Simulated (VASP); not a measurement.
# ThP (Fm-3m) in VASP: settings compared

Aim: see how the results for ThP move with the level of theory and the settings. Levels: RPBE+D4, RPBE. Tasks: single point.

Program: VASP 6.6.1. These are calculated values, not measurements. Logs are shortened: lines on timing, memory, paths and dates and some standing lists are left out, and cuts for length are marked.

**1. The structure**

Symmetry: Fm-3m, No. 225, cubic system. The conventional cell has a = 5.824 Å, b = 5.824 Å, c = 5.824 Å, α = 90.00°, β = 90.00°, γ = 90.00°. Th (site symmetry m-3m) has 6 P at 2.91 Å as nearest neighbours. P (site symmetry m-3m) is surrounded by 6 Th at 2.91 Å.

**2. Single point, RPBE+D4 (atoms moved at random, drawn with an rms of 0.05 Å)**

Contents of INCAR:

```
SYSTEM = ThP
  ALGO = Normal
  EDIFF = 1E-6
  ENCUT = 520
  GGA = RP
  ISIF = 2
  ISMEAR = -1
  IVDW = 13
  LASPH = .TRUE.
  LCHARG = .TRUE.
  LELF = .TRUE.
  LREAL = .FALSE.
  LVHAR = .TRUE.
  LWAVE = .FALSE.
  NBANDS = 16
  NELM = 80
  PREC = Accurate
  SIGMA = 0.025
```

Contents of KPOINTS:

```
k-points
0
G
  8 8 8
  0 0 0
```

Contents of POSCAR:

```
ThP
1.0
    0.0000000000      2.9120000000      2.9120000000
    2.9120000000      0.0000000000      2.9120000000
    2.9120000000      2.9120000000      0.0000000000
Th P
1 1
Direct
    0.5007910000      0.5114930000      0.4997590000
    0.0029530000     -0.0019450000     -0.0036340000
```

Potentials or basis: VASP PAW PBE potentials, release 64 (Th, P).

The run is started by

```
cat potpaw_PBE.64/Th/POTCAR potpaw_PBE.64/P/POTCAR > POTCAR
mpirun -np 1 vasp_std > vasp.out
```

OUTCAR:

```text
SYSTEM = ThP
   EDIFF = 1E-6
   ENCUT = 520
   GGA = RP
   ISIF = 2
   ISMEAR = -1
   IVDW = 13
   LASPH = .TRUE.
   LREAL = .FALSE.
   NELM = 80
   PREC = Accurate

 ion  position               nearest neighbor table
   1  0.501  0.511  0.500-   2 2.86   2 2.88   2 2.91   2 2.92   2 2.95   2 2.96
   2  0.003  0.998  0.996-   1 2.86   1 2.88   1 2.91   1 2.92   1 2.95   1 2.96

  LATTYP: Found a face centered cubic cell.
 ALAT       =     5.8240000000

  Lattice vectors:

 A1 = (   0.0000000000,   2.9120000000,   2.9120000000)
 A2 = (   2.9120000000,   0.0000000000,   2.9120000000)
 A3 = (   2.9120000000,   2.9120000000,   0.0000000000)

Analysis of symmetry for initial positions (statically):
=====================================================================
 Subroutine PRICEL returns:
 Original cell was already a primitive cell.

 Routine SETGRP: Setting up the symmetry group for a
 face centered cubic supercell.

 Subroutine GETGRP returns: Found  1 space group operations
 (whereof  1 operations were pure point group operations)
 out of a pool of 48 trial point group operations.

The static configuration has the point symmetry C_1 .

Analysis of symmetry for dynamics (positions and initial velocities):
=====================================================================
 Subroutine PRICEL returns:
 Original cell was already a primitive cell.

 Routine SETGRP: Setting up the symmetry group for a
 face centered cubic supercell.

 Subroutine GETGRP returns: Found  1 space group operations
 (whereof  1 operations were pure point group operations)
 out of a pool of 48 trial point group operations.

The dynamic configuration has the point symmetry C_1 .

 Subroutine INISYM returns: Found  1 space group operations
 (whereof  1 operations are pure point group operations),
 and found     1 'primitive' translations

----------------------------------------------------------------------------------------

                                     Primitive cell

  volume of cell :      49.3860

  direct lattice vectors                    reciprocal lattice vectors
     0.000000000  2.912000000  2.912000000    -0.171703297  0.171703297  0.171703297
     2.912000000  0.000000000  2.912000000     0.171703297 -0.171703297  0.171703297
     2.912000000  2.912000000  0.000000000     0.171703297  0.171703297 -0.171703297

  length of vectors
     4.118189894  4.118189894  4.118189894     0.297398834  0.297398834  0.297398834

  position of ions in fractional coordinates (direct lattice)
     0.500791000  0.511493000  0.499759000
     0.002953000  0.998055000  0.996366000

  ion indices of the primitive-cell ions
   primitive index   ion index
                 1           1
                 2           2

----------------------------------------------------------------------------------------

 KPOINTS: k-points

Automatic generation of k-mesh.
 Grid dimensions read from file:
 generate k-points for:    8    8    8

 Generating k-lattice:

  Cartesian coordinates                     Fractional coordinates (reciprocal lattice)
    -0.021462912  0.021462912  0.021462912     0.125000000  0.000000000  0.000000000
     0.021462912 -0.021462912  0.021462912     0.000000000  0.125000000  0.000000000
     0.021462912  0.021462912 -0.021462912     0.000000000  0.000000000  0.125000000

  Length of vectors
     0.037174854  0.037174854  0.037174854

  Shift w.r.t. Gamma in fractional coordinates (k-lattice)
     0.000000000  0.000000000  0.000000000

 Subroutine IBZKPT returns following result:
 ===========================================

 Found    260 irreducible k-points:

 Following reciprocal coordinates:
            Coordinates               Weight
  0.000000  0.000000  0.000000      1.000000
  0.125000  0.000000  0.000000      2.000000
  0.000000  0.125000  0.000000      2.000000
  0.000000  0.000000  0.125000      2.000000
  0.125000  0.125000  0.125000      2.000000
  0.250000  0.000000  0.000000      2.000000
[... 16 lines left out ...]
  0.125000  0.000000  0.250000      2.000000
  0.125000  0.125000 -0.125000      2.000000
 [... further k-points ...]
   k-points           NKPTS =    260   k-points in BZ     NKDIM =    260   number of bands    NBANDS=     16
   number of dos      NEDOS =    301   number of ions     NIONS =      2
   total plane-waves  NPLWV =  32768
   dimension x,y,z NGX =    32 NGY =   32 NGZ =   32
   dimension x,y,z NGXF=    64 NGYF=   64 NGZF=   64
   ions per type =               1   1
   NGX,Y,Z   is equivalent  to a cutoff of  12.92, 12.92, 12.92 a.u.
   NGXF,Y,Z  is equivalent  to a cutoff of  25.84, 25.84, 25.84 a.u.
 SYSTEM =  ThP
   PREC   = accura    normal or accurate (medium, high low for compatibility)
   ISTART =      0    job   : 0-new  1-cont  2-samecut
   ICHARG =      2    charge: 1-file 2-atom 10-const
   ISPIN  =      1    spin polarized calculation?
   LNONCOLLINEAR =      F non collinear calculations
   LSORBIT =      F    spin-orbit coupling
   LASPH  =      T    aspherical Exc in radial PAW
   ENCUT  =  520.0 eV  38.22 Ry    6.18 a.u.   7.66  7.66  7.66*2*pi/ulx,y,z
   NELM   =     80;   NELMIN=  2; NELMDL= -5     # of ELM steps
   EDIFF  = 0.1E-05   stopping-criterion for ELM
   LREAL  =      F    real-space projection
[... 7 lines left out ...]
   TEBEG  =    0.0;   TEEND  =   0.0 temperature during run
   PSTRESS=    0.0 pullay stress
   NELECT =      17.0000    total number of electrons
   NUPDOWN=      -1.0000    fix difference up-down
   EMIN   =  10.00;   EMAX   =-10.00  energy-range for DOS
   EFERMI =   0.00;   METHOD = LEGACY
   ISMEAR =    -1;   SIGMA  =   0.03  broadening in eV -4-tet -1-fermi 0-gaus
   EFERMI_NEDOS =   21; number of points for ismear=-14 and -15
   IALGO  =     38    algorithm
   IMIX   =      4    mixing-type and parameters
     AMIX     =   0.40;   BMIX     =  1.00
     AMIX_MAG =   1.60;   BMIX_MAG =  1.00
  volume/ion in A,a.u.               =      24.69       166.64
  Fermi-wavevector in a.u.,A,eV,Ry     =   1.147334  2.168146 17.910366  1.316375
  Thomas-Fermi vector in A             =   2.284014
   LORBIT       =      0    0 simple, 1 ext, 2 COOP (PROOUT), +10 PAW based schemes
   GGA     = RP    functional components
   LHFCALC =     F    Hartree Fock is set to
   AEXX    =    0.0000 exact exchange contribution
   IVDW    =    13    specifies the selected vdW correction
   LEPSILON=     F    determine dielectric tensor
   LRPA    =     F    only Hartree local field effects (RPA)
 non-spin polarized calculation
  energy-cutoff  :      520.00
  volume of cell :       49.39
 maximum number of plane-waves:      1363
   NGX = 15   NGY = 15   NGZ = 15

 number of electron      17.0000000 magnetization

 Free energy of the ion-electron system (eV)
  ---------------------------------------------------
  ext. energy  EPLUGINS =         0.00000000
  ---------------------------------------------------
  free energy    TOTEN  =       -15.13935698 eV

  energy without entropy =      -15.13607972  energy(sigma->0) =      -15.13771835

 E-fermi :   7.7004     XC(G=0): -10.6024

 val. band max:        7.6639905887   @ k =  -0.1250   0.2500  -0.1250
 cond. band min:       7.7398829503   @ k =   0.0000  -0.1250   0.1250
 fundamental gap:      0.0758923616
 Fermi energy:         7.7004353492

 k-point     1 :       0.0000    0.0000    0.0000
  band No.  band energies     occupation
      1     -31.8760      2.00000
      2      -9.5689      2.00000
      3      -9.5669      2.00000
      4      -9.5654      2.00000
      5      -3.3730      2.00000
      6       6.0095      2.00000
[... 8 lines left out ...]
     15      10.5626      0.00000
     16      10.6924      0.00000

 k-point     2 :       0.1250    0.0000    0.0000
  band No.  band energies     occupation
      1     -31.8698      2.00000
      2      -9.7508      2.00000
      3      -9.5796      2.00000
      4      -9.5781      2.00000
      5      -3.0523      2.00000
      6       5.2970      2.00000
[... 8 lines left out ...]
     15      10.5678      0.00000
     16      10.6303      0.00000

 k-point     3 :       0.0000    0.1250    0.0000
  band No.  band energies     occupation
      1     -31.8698      2.00000
      2      -9.7502      2.00000
      3      -9.5801      2.00000
      4      -9.5779      2.00000
      5      -3.0528      2.00000
      6       5.3064      2.00000
[... 8 lines left out ...]
     15      10.5681      0.00000
     16      10.6302      0.00000

 k-point     4 :       0.0000    0.0000    0.1250
  band No.  band energies     occupation
      1     -31.8698      2.00000
      2      -9.7508      2.00000
      3      -9.5797      2.00000
      4      -9.5781      2.00000
      5      -3.0523      2.00000
      6       5.2973      2.00000
[... 8 lines left out ...]
     15      10.5679      0.00000
     16      10.6302      0.00000

 k-point     5 :       0.1250    0.1250    0.1250
  band No.  band energies     occupation
      1     -31.8698      2.00000
      2      -9.7501      2.00000
      3      -9.5801      2.00000
      4      -9.5780      2.00000
      5      -3.0530      2.00000
      6       5.3084      2.00000
[... 8 lines left out ...]
     15      10.5682      0.00000
     16      10.6302      0.00000

 k-point     6 :       0.2500    0.0000    0.0000
  band No.  band energies     occupation
      1     -31.8547      2.00000
      2     -10.1429      2.00000
      3      -9.6085      2.00000
      4      -9.6071      2.00000
      5      -2.2867      2.00000
      6       4.0540      2.00000
[... 8 lines left out ...]
     15      10.5820      0.00000
     16      10.8520      0.00000

 k-point     7 :       0.0000    0.2500    0.0000
  band No.  band energies     occupation
      1     -31.8547      2.00000
      2     -10.1418      2.00000
      3      -9.6090      2.00000
      4      -9.6068      2.00000
      5      -2.2885      2.00000
      6       4.0578      2.00000
[... 8 lines left out ...]
     15      10.5822      0.00000
     16      10.8524      0.00000

 k-point     8 :       0.0000    0.0000    0.2500
  band No.  band energies     occupation
      1     -31.8547      2.00000
      2     -10.1429      2.00000
      3      -9.6085      2.00000
      4      -9.6071      2.00000
      5      -2.2867      2.00000
      6       4.0541      2.00000
[... 8 lines left out ...]
     15      10.5820      0.00000
     16      10.8525      0.00000

 k-point     9 :       0.2500    0.2500    0.2500
  band No.  band energies     occupation
      1     -31.8547      2.00000
      2     -10.1416      2.00000
      3      -9.6090      2.00000
      4      -9.6068      2.00000
      5      -2.2889      2.00000
      6       4.0586      2.00000
[... 8 lines left out ...]
     15      10.5822      0.00000
     16      10.8526      0.00000
[... 172 lines left out ...]
 k-point    19 :       0.0000    0.1250    0.1250
  band No.  band energies     occupation
      1     -31.8677      2.00000
      2      -9.7450      2.00000
      3      -9.6137      2.00000
      4      -9.6123      2.00000
      5      -2.9811      2.00000
      6       4.7598      2.00000
[... 8 lines left out ...]
     15      10.5710      0.00000
     16      10.6545      0.00000

 k-point    20 :       0.1250    0.0000    0.1250
  band No.  band energies     occupation
      1     -31.8677      2.00000
      2      -9.7418      2.00000
      3      -9.6154      2.00000
      4      -9.6136      2.00000
      5      -2.9817      2.00000
      6       4.7589      2.00000
[... 8 lines left out ...]
     15      10.5690      0.00000
     16      10.6554      0.00000

 k-point    21 :       0.2500    0.1250    0.0000
  band No.  band energies     occupation
      1     -31.8556      2.00000
      2     -10.0280      2.00000
      3      -9.6587      2.00000
      4      -9.6382      2.00000
      5      -2.4695      2.00000
      6       4.0049      2.00000
[... 8 lines left out ...]
     15      10.5635      0.00000
     16      10.8110      0.00000

 k-point    22 :       0.0000    0.2500    0.1250
  band No.  band energies     occupation
      1     -31.8556      2.00000
      2     -10.0280      2.00000
      3      -9.6578      2.00000
      4      -9.6388      2.00000
      5      -2.4701      2.00000
      6       4.0038      2.00000
[... 8 lines left out ...]
     15      10.5644      0.00000
     16      10.8108      0.00000

 k-point    23 :       0.1250    0.0000    0.2500
  band No.  band energies     occupation
      1     -31.8556      2.00000
      2     -10.0268      2.00000
      3      -9.6591      2.00000
      4      -9.6387      2.00000
      5      -2.4703      2.00000
      6       4.0041      2.00000
[... 8 lines left out ...]
     15      10.5626      0.00000
     16      10.8109      0.00000

 k-point    24 :       0.1250    0.1250   -0.1250
  band No.  band energies     occupation
      1     -31.8556      2.00000
      2     -10.0281      2.00000
      3      -9.6588      2.00000
      4      -9.6382      2.00000
      5      -2.4695      2.00000
      6       4.0051      2.00000
[... 8 lines left out ...]
     15      10.5636      0.00000
     16      10.8110      0.00000

 [... further k-points ...]

------------------------ aborting loop because EDIFF is reached ----------------------------------------

  DFT-D4 for vdW energy calculation

  Edisp (eV):   -1.76212

  FORCE on cell =-STRESS in cart. coord.  units (eV):
  Direction    XX          YY          ZZ          XY          YZ          ZX
  --------------------------------------------------------------------------------------
  -------------------------------------------------------------------------------------
  Total      -0.47087    -0.54972    -0.51417    -0.00196    -0.00130    -0.01814
  in kB     -15.27598   -17.83392   -16.68065    -0.06370    -0.04220    -0.58843
  external pressure =      -16.60 kB  Pullay stress =        0.00 kB

 VOLUME and BASIS-vectors are now :
 -----------------------------------------------------------------------------
  energy-cutoff  :      520.00
  volume of cell :       49.39
      direct lattice vectors                 reciprocal lattice vectors
     0.000000000  2.912000000  2.912000000    -0.171703297  0.171703297  0.171703297
     2.912000000  0.000000000  2.912000000     0.171703297 -0.171703297  0.171703297
     2.912000000  2.912000000  0.000000000     0.171703297  0.171703297 -0.171703297

 POSITION                                       TOTAL-FORCE (eV/Angst)
 -----------------------------------------------------------------------------------
      2.94477      2.91360      2.94777        -0.404293     -0.029376     -0.269933
      5.80775      2.91002      2.91494         0.404293      0.029376      0.269933
 -----------------------------------------------------------------------------------
    total drift:                                0.000041     -0.000002      0.000059

  FREE ENERGIE OF THE ION-ELECTRON SYSTEM (eV)
  ---------------------------------------------------
  free  energy   TOTEN  =       -16.9014757239 eV

  energy  without entropy=      -16.8981984582  energy(sigma->0) =      -16.89983709
```

Run time: 2.6 min. Hardware: 1 thread of Intel Xeon Platinum 8559C (Emerald Rapids), shared host; peak memory 0.36 GiB.

Results:

| Item | Value |
| --- | --- |
| Free energy | -16.9015 eV |
| Pressure | -1.7 GPa |
| Largest force | 0.487 eV/Å |
| Band gap on the k mesh | none (metal or under the smearing width) |
| Dispersion energy per atom | -0.881 eV |

Forces in eV/Å, atoms in the order of the input:
```
Th  -0.404 -0.029 -0.270
P    0.404  0.029  0.270
```

Levels at points of the mesh, in eV from the Fermi level:
| k point | band 5 | band 6 | band 7 | band 8 | band 9 | band 10 | band 11 | band 12 | band 13 | band 14 |
| --- | --- | --- | --- | --- | --- | --- | --- | --- | --- | --- |
| (0.00, 0.00, 0.00) | -11.07 | -1.69 | -1.69 | -1.68 | 0.18 | 0.19 | 0.20 | 1.28 | 1.29 | 1.31 |
| (0.50, 0.00, 0.00) | -8.78 | -5.19 | -3.46 | -3.45 | 1.06 | 1.64 | 1.64 | 2.41 | 2.42 | 2.73 |
| (0.00, 0.50, 0.00) | -8.79 | -5.19 | -3.46 | -3.46 | 1.06 | 1.64 | 1.65 | 2.42 | 2.42 | 2.73 |
| (0.00, 0.00, 0.50) | -8.78 | -5.19 | -3.46 | -3.45 | 1.06 | 1.64 | 1.64 | 2.41 | 2.42 | 2.73 |
| (0.50, 0.50, 0.50) | -8.79 | -5.19 | -3.46 | -3.46 | 1.06 | 1.64 | 1.65 | 2.42 | 2.42 | 2.73 |
| (0.50, 0.50, 0.00) | -10.52 | -2.10 | -1.86 | -1.56 | -1.50 | 2.04 | 2.11 | 2.34 | 2.35 | 2.67 |
| (0.00, 0.50, 0.50) | -10.52 | -2.07 | -1.85 | -1.56 | -1.53 | 2.04 | 2.11 | 2.34 | 2.35 | 2.67 |
| (0.50, 0.00, 0.50) | -10.52 | -2.12 | -1.86 | -1.56 | -1.47 | 2.04 | 2.12 | 2.34 | 2.34 | 2.67 |

Caveat: the PAW data sets were made with another functional, which shifts forces and pressure a little; spin-orbit coupling is left out, which moves the levels of the heavy elements; pairwise dispersion overbinds metals, which lowers pressure and volume.

**3. Single point, RPBE, non-collinear spin, zero start, spin-orbit coupling**

Contents of INCAR:

```
SYSTEM = ThP
  ALGO = Fast
  EDIFF = 1E-6
  ENCUT = 520
  GGA = RP
  GGA_COMPAT = .FALSE.
  ISIF = 2
  ISMEAR = 1
  LASPH = .TRUE.
  LCHARG = .FALSE.
  LMAXMIX = 6
  LORBIT = 11
  LORBMOM = .TRUE.
  LREAL = .FALSE.
  LSORBIT = .TRUE.
  LWAVE = .FALSE.
  MAGMOM = 0 0 0 0 0 0
  NBANDS = 29
  NELM = 150
  PREC = Accurate
  SIGMA = 0.1
```

KPOINTS is that of step 2.

Contents of POSCAR:

```
ThP
1.0
    0.0000000000      2.9120000000      2.9120000000
    2.9120000000      0.0000000000      2.9120000000
    2.9120000000      2.9120000000      0.0000000000
Th P
1 1
Direct
    0.5000000000      0.5000000000      0.5000000000
    0.0000000000      0.0000000000      0.0000000000
```

Potentials or basis: VASP PAW PBE potentials, release 64 (Th, P).

The run is started by

```
cat potpaw_PBE.64/Th/POTCAR potpaw_PBE.64/P/POTCAR > POTCAR
mpirun -np 1 vasp_ncl > vasp.out
```

It took 3.9 min on 1 thread of Intel Xeon Platinum 8559C (Emerald Rapids), shared host; peak memory 0.34 GiB.

The run converged. Its results:

* Free energy: -16.5467 eV
* Pressure: 3.4 GPa
* Net moment: 0.00 μB per cell
* Valence electrons inside the program's atomic spheres: Th 9.39; P 2.58

Moments on the atoms (μB; x, y, z):
```
Th  0.00 0.00 0.00
P   0.00 0.00 0.00
```

Caveat: the PAW data sets were made with another functional, which shifts forces and pressure a little.
